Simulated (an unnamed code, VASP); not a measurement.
# RbW3O9 (Cccm): VASP beside the unnamed code, part 2 of 2

Aim: how closely do two programs agree when they are given the same cell, functional and k mesh? The structure shown is the start of the unnamed-code relaxation below; VASP solves that cell, so the two are compared at the walk's first step.

VASP 6.6.1 and the unnamed code.

So far: Starting point; the unnamed code: relaxation, PBE.

### 3. VASP: single point, PBE, start cell

Level of this step: PBE, zero-moment start; plane waves and PAW (Rb_sv, W, O) (VASP).

The same cell, functional, mesh and smearing now go to VASP, with its own data sets.

Lines of VASP's logs that name or quote its potential files are left out.

INCAR reads:

```
SYSTEM = RbW3O9
PREC = Accurate
ENCUT = 520
EDIFF = 1E-06
NELM = 200
ISMEAR = -1
SIGMA = 0.01
LREAL = .FALSE.
ALGO = Normal
GGA = PE
NBANDS = 100
ISPIN = 2
MAGMOM = 0 0 0 0 0 0 0 0 0 0 0 0 0 0 -0 -0 -0 -0 -0 -0 -0 -0 -0 -0 -0 -0
LASPH = .TRUE.
LMAXMIX = 4
LORBIT = 11
LWAVE = .FALSE.
LCHARG = .FALSE.
ISIF = 2
GGA_COMPAT = .FALSE.
KPAR = 4
```

POSCAR reads:

```
RbW3O9
1.0
    3.7613280000     -6.5432590000      0.0000000000
    3.7613280000      6.5432590000      0.0000000000
    0.0000000000      0.0000000000      7.7944610000
Rb W O
2 6 18
Direct
    0.5000000000      0.5000000000      0.2499999679
    0.5000000000      0.5000000000      0.7499999679
    0.5000000000      0.0000000000      0.9999999679
    0.0000000000      0.0000000000      0.9999999679
    0.0000000000      0.5000000000      0.4999999679
    0.5000000000      0.0000000000      0.4999999679
    0.0000000000      0.0000000000      0.4999999679
    0.0000000000      0.5000000000      0.9999999679
    0.0000000000      0.5000000000      0.2410249406
    0.0000000000      0.0000000000      0.7499999679
    0.5000000000      0.0000000000      0.7410249406
    0.5000000000      0.0000000000      0.2589749952
    0.0000000000      0.0000000000      0.2499999679
    0.0000000000      0.5000000000      0.7589749952
    0.2890240544      0.0787670556      0.4999999679
    0.7100890676      0.2890120477      0.9999999679
    0.9212329444      0.7109759456      0.9999999679
    0.7109759456      0.9212329444      0.4999999679
    0.7109879523      0.2899109324      0.4999999679
    0.2899109324      0.7109879523      0.9999999679
    0.2846160007      0.0792860573      0.9999999679
    0.0787670556      0.2890240544      0.9999999679
    0.7153839993      0.9207139427      0.9999999679
    0.2890120477      0.7100890676      0.4999999679
    0.9207139427      0.7153839993      0.4999999679
    0.0792860573      0.2846160007      0.4999999679
```

KPOINTS reads:

```
Automatic mesh
0
Gamma
4 4 4
0 0 0
```

Potentials, in the order of the species: Rb_sv, W and O (PBE family, release 64).

Started as:

```console
> mpirun -np 4 vasp_std
```

Numbers of over 12 decimals in the logs are rounded to 6 here.

Log:

```text
[banner, memory and clock lines left out]
running    4 mpi-ranks, on    1 nodes
 distrk:  each k-point on    1 cores,    4 groups
 distr:  one band on    1 cores,    1 groups

 POSCAR found type information on POSCAR RbW O
 POSCAR found :  3 types and      26 ions
|                                                                             |
|               ----> ADVICE to this user running VASP <----                  |
|                                                                             |
|     You have a (more or less) 'large supercell' and for larger cells it     |
|     might be more efficient to use real-space projection operators.         |
|     Therefore, try LREAL= Auto in the INCAR file.                           |
|     Mind: For very accurate calculation, you might also keep the            |
|     reciprocal projection scheme (i.e. LREAL=.FALSE.).                      |
|                                                                             |

 LDA part: xc-table for (Slater+PW92), standard interpolation
 POSCAR, INCAR and KPOINTS ok, starting setup
 FFT: planning ... GRIDC
 FFT: planning ... GRID_SOFT
 FFT: planning ... GRID
 WAVECAR not read
 entering main loop
       N       E                     dE             d eps       ncg     rms          rms(c)
DAV:   1     0.112063943266E+04    0.11206E+04   -0.83862E+04  8504   0.151E+03
DAV:   2    -0.173151146794E+03   -0.12938E+04   -0.12539E+04 10992   0.380E+02
DAV:   3    -0.278333426786E+03   -0.10518E+03   -0.10406E+03 10136   0.111E+02
DAV:   4    -0.281133194303E+03   -0.27998E+01   -0.27844E+01 10984   0.185E+01
DAV:   5    -0.281234720126E+03   -0.10153E+00   -0.10140E+00 12432   0.292E+00    0.120E+02
DAV:   6    -0.228477070513E+03    0.52758E+02   -0.28350E+02  9520   0.486E+01    0.415E+01
DAV:   7    -0.226260579528E+03    0.22165E+01   -0.32315E+01  9504   0.203E+01    0.303E+01
DAV:   8    -0.225204019387E+03    0.10566E+01   -0.46601E+00 11016   0.773E+00    0.538E+00
DAV:   9    -0.225068411209E+03    0.13561E+00   -0.44525E-01 11040   0.266E+00    0.101E+00
DAV:  10    -0.225061035088E+03    0.73761E-02   -0.49381E-02 10632   0.708E-01    0.983E-01
DAV:  11    -0.225058246204E+03    0.27889E-02   -0.23285E-02 10008   0.448E-01    0.158E-01
DAV:  12    -0.225058123504E+03    0.12270E-03   -0.15508E-03 11232   0.118E-01    0.106E-01
DAV:  13    -0.225058098806E+03    0.24698E-04   -0.33103E-04 10160   0.638E-02    0.450E-02
DAV:  14    -0.225058109986E+03   -0.11180E-04   -0.10073E-04 10816   0.346E-02    0.228E-02
DAV:  15    -0.225058109595E+03    0.39114E-06   -0.17603E-05 11224   0.144E-02    0.113E-02
DAV:  16    -0.225058109495E+03    0.10059E-06   -0.25315E-06  6880   0.583E-03
   1 F= -.22505811E+03 E0= -.22505690E+03  d E =-.242380E-02  mag=     0.0000
```

Parts of OUTCAR (step 3):

```text
ion  position               nearest neighbor table
   1  0.500  0.500  0.250-  21 3.37  23 3.37  25 3.37  26 3.37  22 3.37  17 3.37  18 3.37  15 3.37
                            20 3.37  24 3.37  16 3.37  19 3.37  13 3.76  13 3.76  12 3.77  12 3.77
   2  0.500  0.500  0.750-  21 3.37  23 3.37  25 3.37  26 3.37  22 3.37  17 3.37  18 3.37  15 3.37
                            20 3.37  24 3.37  16 3.37  19 3.37  10 3.76  10 3.76  14 3.77  14 3.77
   3  0.500  0.000  1.000-  16 1.95  20 1.95  21 1.99  23 1.99  12 2.02  11 2.02   1 4.25   2 4.25
                             1 4.25   2 4.25
   4  0.000  0.000  1.000-  21 1.92  23 1.92  10 1.95  13 1.95  22 1.95  17 1.95   1 4.24   2 4.24
                             1 4.24   2 4.24
   5  0.000  0.500  0.500-  19 1.95  24 1.95  25 1.99  26 1.99  14 2.02   9 2.02   1 4.25   2 4.25
                             1 4.25   2 4.25
   6  0.500  0.000  0.500-  11 1.88  12 1.88  19 1.95  24 1.95  15 1.96  18 1.96   1 4.25   2 4.25
                             1 4.25   2 4.25
   7  0.000  0.000  0.500-  25 1.92  26 1.92  10 1.95  13 1.95  15 1.95  18 1.95   1 4.24   2 4.24
                             1 4.24   2 4.24
   8  0.000  0.500  1.000-   9 1.88  14 1.88  16 1.95  20 1.95  17 1.96  22 1.96   1 4.25   2 4.25
                             1 4.25   2 4.25
   9  0.000  0.500  0.241-   8 1.88   5 2.02   1 3.77   1 3.77
  10  0.000  0.000  0.750-   4 1.95   7 1.95   2 3.76   2 3.76
  11  0.500  0.000  0.741-   6 1.88   3 2.02   2 3.77   2 3.77
  12  0.500  0.000  0.259-   6 1.88   3 2.02   1 3.77   1 3.77
  13  0.000  0.000  0.250-   4 1.95   7 1.95   1 3.76   1 3.76
  14  0.000  0.500  0.759-   8 1.88   5 2.02   2 3.77   2 3.77
  15  0.289  0.079  0.500-   7 1.95   6 1.96   1 3.37   2 3.37
  16  0.710  0.289  1.000-   3 1.95   8 1.95   1 3.37   2 3.37
  17  0.921  0.711  1.000-   4 1.95   8 1.96   1 3.37   2 3.37
  18  0.711  0.921  0.500-   7 1.95   6 1.96   1 3.37   2 3.37
  19  0.711  0.290  0.500-   5 1.95   6 1.95   1 3.37   2 3.37
  20  0.290  0.711  1.000-   3 1.95   8 1.95   1 3.37   2 3.37
  21  0.285  0.079  1.000-   4 1.92   3 1.99   1 3.37   2 3.37
  22  0.079  0.289  1.000-   4 1.95   8 1.96   1 3.37   2 3.37
  23  0.715  0.921  1.000-   4 1.92   3 1.99   1 3.37   2 3.37
  24  0.289  0.710  0.500-   5 1.95   6 1.95   1 3.37   2 3.37
  25  0.921  0.715  0.500-   7 1.92   5 1.99   1 3.37   2 3.37
  26  0.079  0.285  0.500-   7 1.92   5 1.99   1 3.37   2 3.37

  LATTYP: Found a base centered orthorhombic cell.
 ALAT       =     7.5226560000
 B/A-ratio  =     1.7396140406
 C/A-ratio  =     1.0361315206

 Subroutine GETGRP returns: Found  8 space group operations
 (whereof  4 operations were pure point group operations)

The static configuration has the point symmetry C_2h.
 The point group associated with its full space group is D_2h.

 Found     21 irreducible k-points:

   k-points           NKPTS =     21   k-points in BZ     NKDIM =     21   number of bands    NBANDS=    100

   dimension x,y,z NGX =    56 NGY =   56 NGZ =   60
   dimension x,y,z NGXF=   112 NGYF=  112 NGZF=  120

   ENCUT  =  520.0 eV  38.22 Ry    6.18 a.u.  14.03 14.03 14.49*2*pi/ulx,y,z

   NELECT =     162.0000    total number of electrons

 k-points in reciprocal lattice and weights: Automatic mesh
   0.00000000  0.00000000  0.00000000       0.016
   0.25000000 -0.00000000  0.00000000       0.062
   0.50000000 -0.00000000  0.00000000       0.031
   0.25000000  0.25000000  0.00000000       0.031
   0.50000000  0.25000000  0.00000000       0.062
  -0.25000000  0.25000000  0.00000000       0.031
   0.50000000  0.50000000  0.00000000       0.016
   0.00000000  0.00000000  0.25000000       0.031
   0.25000000 -0.00000000  0.25000000       0.125
[...]
-0.25000000  0.25000000  0.50000000       0.031
   0.50000000  0.50000000  0.50000000       0.016

 average (electrostatic) potential at core
       1 -36.6671       2 -36.6671       3 -45.8442       4 -45.5926       5 -45.8442
       6 -45.5794       7 -45.5926       8 -45.5794       9 -73.2783      10 -73.0619
      11 -73.2783      12 -73.2783      13 -73.0619      14 -73.2783      15 -73.2860
      16 -73.5155      17 -73.2860      18 -73.2860      19 -73.5155      20 -73.5155
      21 -73.4809      22 -73.2860      23 -73.4809      24 -73.5155      25 -73.4809
      26 -73.4809

 E-fermi :   2.6506

 spin component 1
 k-point     1 :       0.0000    0.0000    0.0000
  band No.  band energies     occupation
    ...
     79       0.9211      1.00000
[...]
79       0.7922      1.00000
     80       0.8175      1.00000
     81       2.2514      1.00000
     82       2.3717      1.00000
     83       3.1607      0.00000
     84       3.2620      0.00000
     85       3.3393      0.00000
     86       3.3404      0.00000
     87       3.9334      0.00000
    ...

 k-point     5 :       0.5000    0.2500    0.0000
  band No.  band energies     occupation
    ...
     78       0.4455      1.00000
     79       0.6575      1.00000
     80       0.8067      1.00000
     81       2.2591      1.00000
     82       2.3776      1.00000
     83       3.0787      0.00000
     84       3.1744      0.00000
     85       3.2176      0.00000
     86       3.5356      0.00000
     87       4.0162      0.00000
    ...

 k-point     6 :      -0.2500    0.2500    0.0000
  band No.  band energies     occupation
    ...
     79       0.7940      1.00000
     80       0.8241      1.00000
     81       1.7933      1.00000
     82       2.3171      1.00000
     83       2.3211      1.00000
     84       3.0867      0.00000
     85       3.0958      0.00000
     86       3.4773      0.00000
     87       3.4988      0.00000
     88       4.2059      0.00000
    ...

 spin component 2
 k-point     1 :       0.0000    0.0000    0.0000
  band No.  band energies     occupation
    ...
     79       0.9211      1.00000
     80       0.9345      1.00000
     81       1.6332      1.00000
     82       1.7720      1.00000
     83       1.8329      1.00000
     84       2.8767      0.00000
     85       2.9053      0.00000
     86       3.0614      0.00000
     87       3.0903      0.00000
     88       4.4123      0.00000
    ...

 k-point     2 :       0.2500   -0.0000    0.0000
  band No.  band energies     occupation
    ...
     79       0.8109      1.00000
     80       0.9248      1.00000
     81       1.7131      1.00000
     82       2.3138      1.00000
     83       2.3374      1.00000
     84       3.1767      0.00000
     85       3.2408      0.00000
     86       3.3548      0.00000
     87       3.4204      0.00000
     88       4.1470      0.00000
    ...

 k-point     3 :       0.5000   -0.0000    0.0000
  band No.  band energies     occupation
    ...
     77       0.2578      1.00000
     78       0.3369      1.00000
     79       0.5084      1.00000
     80       0.9213      1.00000
     81       1.7183      1.00000
     82       3.2106      0.00000
     83       3.2678      0.00000
     84       3.3118      0.00000
     85       3.3398      0.00000
     86       3.3678      0.00000
    ...

  Total      -10.9772142    -16.9801832    -13.3394916     -0.0000000      0.0000000      0.0000000
  in kB      -45.8407081    -70.9090311    -55.7055490     -0.0000000      0.0000000      0.0000000
  external PRESSURE =     -57.4850961 kB  Pullay stress =       0.0000000 kB

  energy-cutoff  :      520.00
  volume of cell :      383.66
      direct lattice vectors                 reciprocal lattice vectors
     3.761328000 -6.543259000  0.000000000     0.132931773 -0.076414521  0.000000000
     3.761328000  6.543259000  0.000000000     0.132931773  0.076414521  0.000000000
     0.000000000  0.000000000  7.794461000     0.000000000  0.000000000  0.128296235

 POSITION                                       TOTAL-FORCE (eV/Angst)
 -----------------------------------------------------------------------------------
      3.76133      0.00000      1.94861         0.000000      0.000000      0.000000
      3.76133      0.00000      5.84585         0.000000      0.000000      0.000000
      1.88066     -3.27163      7.79446         0.000000      0.000000      0.000000
      0.00000      0.00000      7.79446        -0.000000      0.000000      0.000000
      1.88066      3.27163      3.89723        -0.000000      0.000000      0.000000
      1.88066     -3.27163      3.89723         0.000000      0.000000      0.000000
      0.00000      0.00000      3.89723         0.000000      0.000000      0.000000
      1.88066      3.27163      7.79446         0.000000      0.000000      0.000000
      1.88066      3.27163      1.87866         0.000000      0.000000      2.355648
      0.00000      0.00000      5.84585         0.000000      0.000000      0.000000
      1.88066     -3.27163      5.77589         0.000000      0.000000      2.355648
      1.88066     -3.27163      2.01857         0.000000      0.000000     -2.355648
      0.00000      0.00000      1.94861         0.000000      0.000000      0.000000
      1.88066      3.27163      5.91580        -0.000000      0.000000     -2.355648
      1.38338     -1.37577      3.89723        -0.253639     -0.231626      0.000000
      3.75795     -2.75522      7.79446        -0.757758     -0.397417      0.000000
      6.13927     -1.37577      7.79446         0.253639     -0.231626      0.000000
      6.13927      1.37577      3.89723         0.253639      0.231626      0.000000
      3.76471     -2.75522      3.89723         0.757758     -0.397417      0.000000
      3.76471      2.75522      7.79446         0.757758      0.397417      0.000000
      1.36876     -1.34353      7.79446         0.419169     -1.550105      0.000000
      1.38338      1.37577      7.79446        -0.253639      0.231626      0.000000
      6.15390      1.34353      7.79446        -0.419169      1.550105      0.000000
      3.75795      2.75522      3.89723        -0.757758      0.397417      0.000000
      6.15390     -1.34353      3.89723        -0.419169     -1.550105      0.000000
      1.36876      1.34353      3.89723         0.419169      1.550105      0.000000
 -----------------------------------------------------------------------------------
    total drift:                               -0.000000      0.000000      0.002903

  FREE ENERGIE OF THE ION-ELECTRON SYSTEM (eV)
  ---------------------------------------------------
  free  energy   TOTEN  =      -225.0581094945 eV

  energy  without entropy=     -225.0556856937  energy(sigma->0) =     -225.05689759

 total charge
# of ion       s       p       d       tot
------------------------------------------
    1        1.932   5.355   0.010   7.297
    2        1.932   5.355   0.010   7.297
    3        0.614   0.911   3.839   5.365
    4        0.670   1.039   3.991   5.699
    5        0.614   0.911   3.839   5.365
    6        0.682   1.067   4.039   5.788
    7        0.670   1.039   3.991   5.699
    8        0.682   1.067   4.039   5.788
    9        1.567   3.466   0.000   5.033
   10        1.566   3.469   0.000   5.035
   11        1.567   3.466   0.000   5.033
   12        1.567   3.466   0.000   5.033
   13        1.566   3.469   0.000   5.035
   14        1.567   3.466   0.000   5.033
   15        1.566   3.475   0.000   5.042
   16        1.567   3.472   0.000   5.040
   17        1.566   3.475   0.000   5.042
   18        1.566   3.475   0.000   5.042
   19        1.567   3.472   0.000   5.040
   20        1.567   3.472   0.000   5.040
   21        1.567   3.468   0.000   5.035
   22        1.566   3.475   0.000   5.042
   23        1.567   3.468   0.000   5.035
   24        1.567   3.472   0.000   5.040
   25        1.567   3.468   0.000   5.035
   26        1.567   3.468   0.000   5.035
--------------------------------------------------
tot         36.001  79.205  23.759 138.966

 magnetization (x)
# of ion       s       p       d       tot
------------------------------------------
    1        0.000  -0.000  -0.000  -0.000
    2        0.000  -0.000  -0.000  -0.000
    3        0.000   0.000   0.000   0.000
    4        0.000   0.000   0.000   0.000
    5        0.000   0.000   0.000   0.000
    6        0.000   0.000   0.000   0.000
    7        0.000   0.000   0.000   0.000
    8        0.000   0.000   0.000   0.000
    9       -0.000   0.000   0.000  -0.000
   10        0.000  -0.000   0.000  -0.000
   11       -0.000   0.000   0.000  -0.000
   12       -0.000   0.000   0.000  -0.000
   13        0.000  -0.000   0.000  -0.000
   14       -0.000   0.000   0.000  -0.000
   15        0.000   0.000   0.000   0.000
   16       -0.000  -0.000   0.000  -0.000
   17        0.000   0.000   0.000   0.000
   18        0.000   0.000   0.000   0.000
   19       -0.000  -0.000   0.000  -0.000
   20       -0.000  -0.000   0.000  -0.000
   21       -0.000  -0.000   0.000  -0.000
   22        0.000   0.000   0.000   0.000
   23       -0.000  -0.000   0.000  -0.000
   24       -0.000  -0.000   0.000  -0.000
   25       -0.000  -0.000   0.000  -0.000
   26       -0.000  -0.000   0.000  -0.000
--------------------------------------------------
tot          0.000  -0.000   0.000   0.000

[... 1 further part left out ...]
```

This run allows spin, but its moments start at zero, where symmetry between the spins tends to hold them, although W can carry a moment.

### 4. Side by side

Known differences besides the potentials themselves: the data sets hold 210 valence electrons in the unnamed code (on its default PAW (the set named soft_2) files) and 162 in VASP; the cutoff is 420 eV in the unnamed code and 520 eV in VASP. Total energies have different zeros and are not compared.

Forces on 7 of the 26 atoms, those with the largest forces and the largest differences (eV/Å; atoms numbered as in POSCAR):

```tsv
atom	unnamed code x, y, z	VASP x, y, z
O9	0.000, 0.000, 2.210	0.000, 0.000, 2.356
O11	0.000, 0.000, 2.210	0.000, 0.000, 2.356
O12	0.000, 0.000, -2.210	0.000, 0.000, -2.356
O14	0.000, 0.000, -2.210	0.000, 0.000, -2.356
O21	0.341, -1.498, 0.000	0.419, -1.550, 0.000
O25	-0.341, -1.498, 0.000	-0.419, -1.550, 0.000
O26	0.341, 1.498, 0.000	0.419, 1.550, 0.000
```

The forces differ by 42 meV/Å r.m.s., which is 6.2 % of the r.m.s. force of 0.679 eV/Å (both taken over all components). Moments aren't recorded for both runs of this pair, so they may hold unlike magnetic states.

### 5. Outcome

- r.m.s. force difference (single point, PBE, start cell): 6.2 % of the r.m.s. force

In words: The r.m.s. force difference is 6.2 % of the r.m.s. force (single point, PBE, start cell), beyond the 3 % picked in this series as the mark of a large difference. The data sets hold unlike numbers of valence electrons (210 in the unnamed code and 162 in VASP), so part of the differences may come from the potentials. What causes the difference of the single point, PBE, start cell pair stays open here. Such differences can come from data sets, numerical settings and the points named under the comparisons, not from the functional's error against experiment.

[Lines on the potential files, build, host, timing and source positions are cut from VASP's logs without a mark.]

[Logs are printed without paths, hosts, clocks, repeated set-up lines and the standing remarks that a program may print on its own settings, such as how far it seeks lower states.]

[Hosts, paths, dates, database ids (printed as entryN), source tags and the programs' standing remarks are cut or masked in the printed files.]

[VASP runs that did not converge can be left out without a line of their own.]
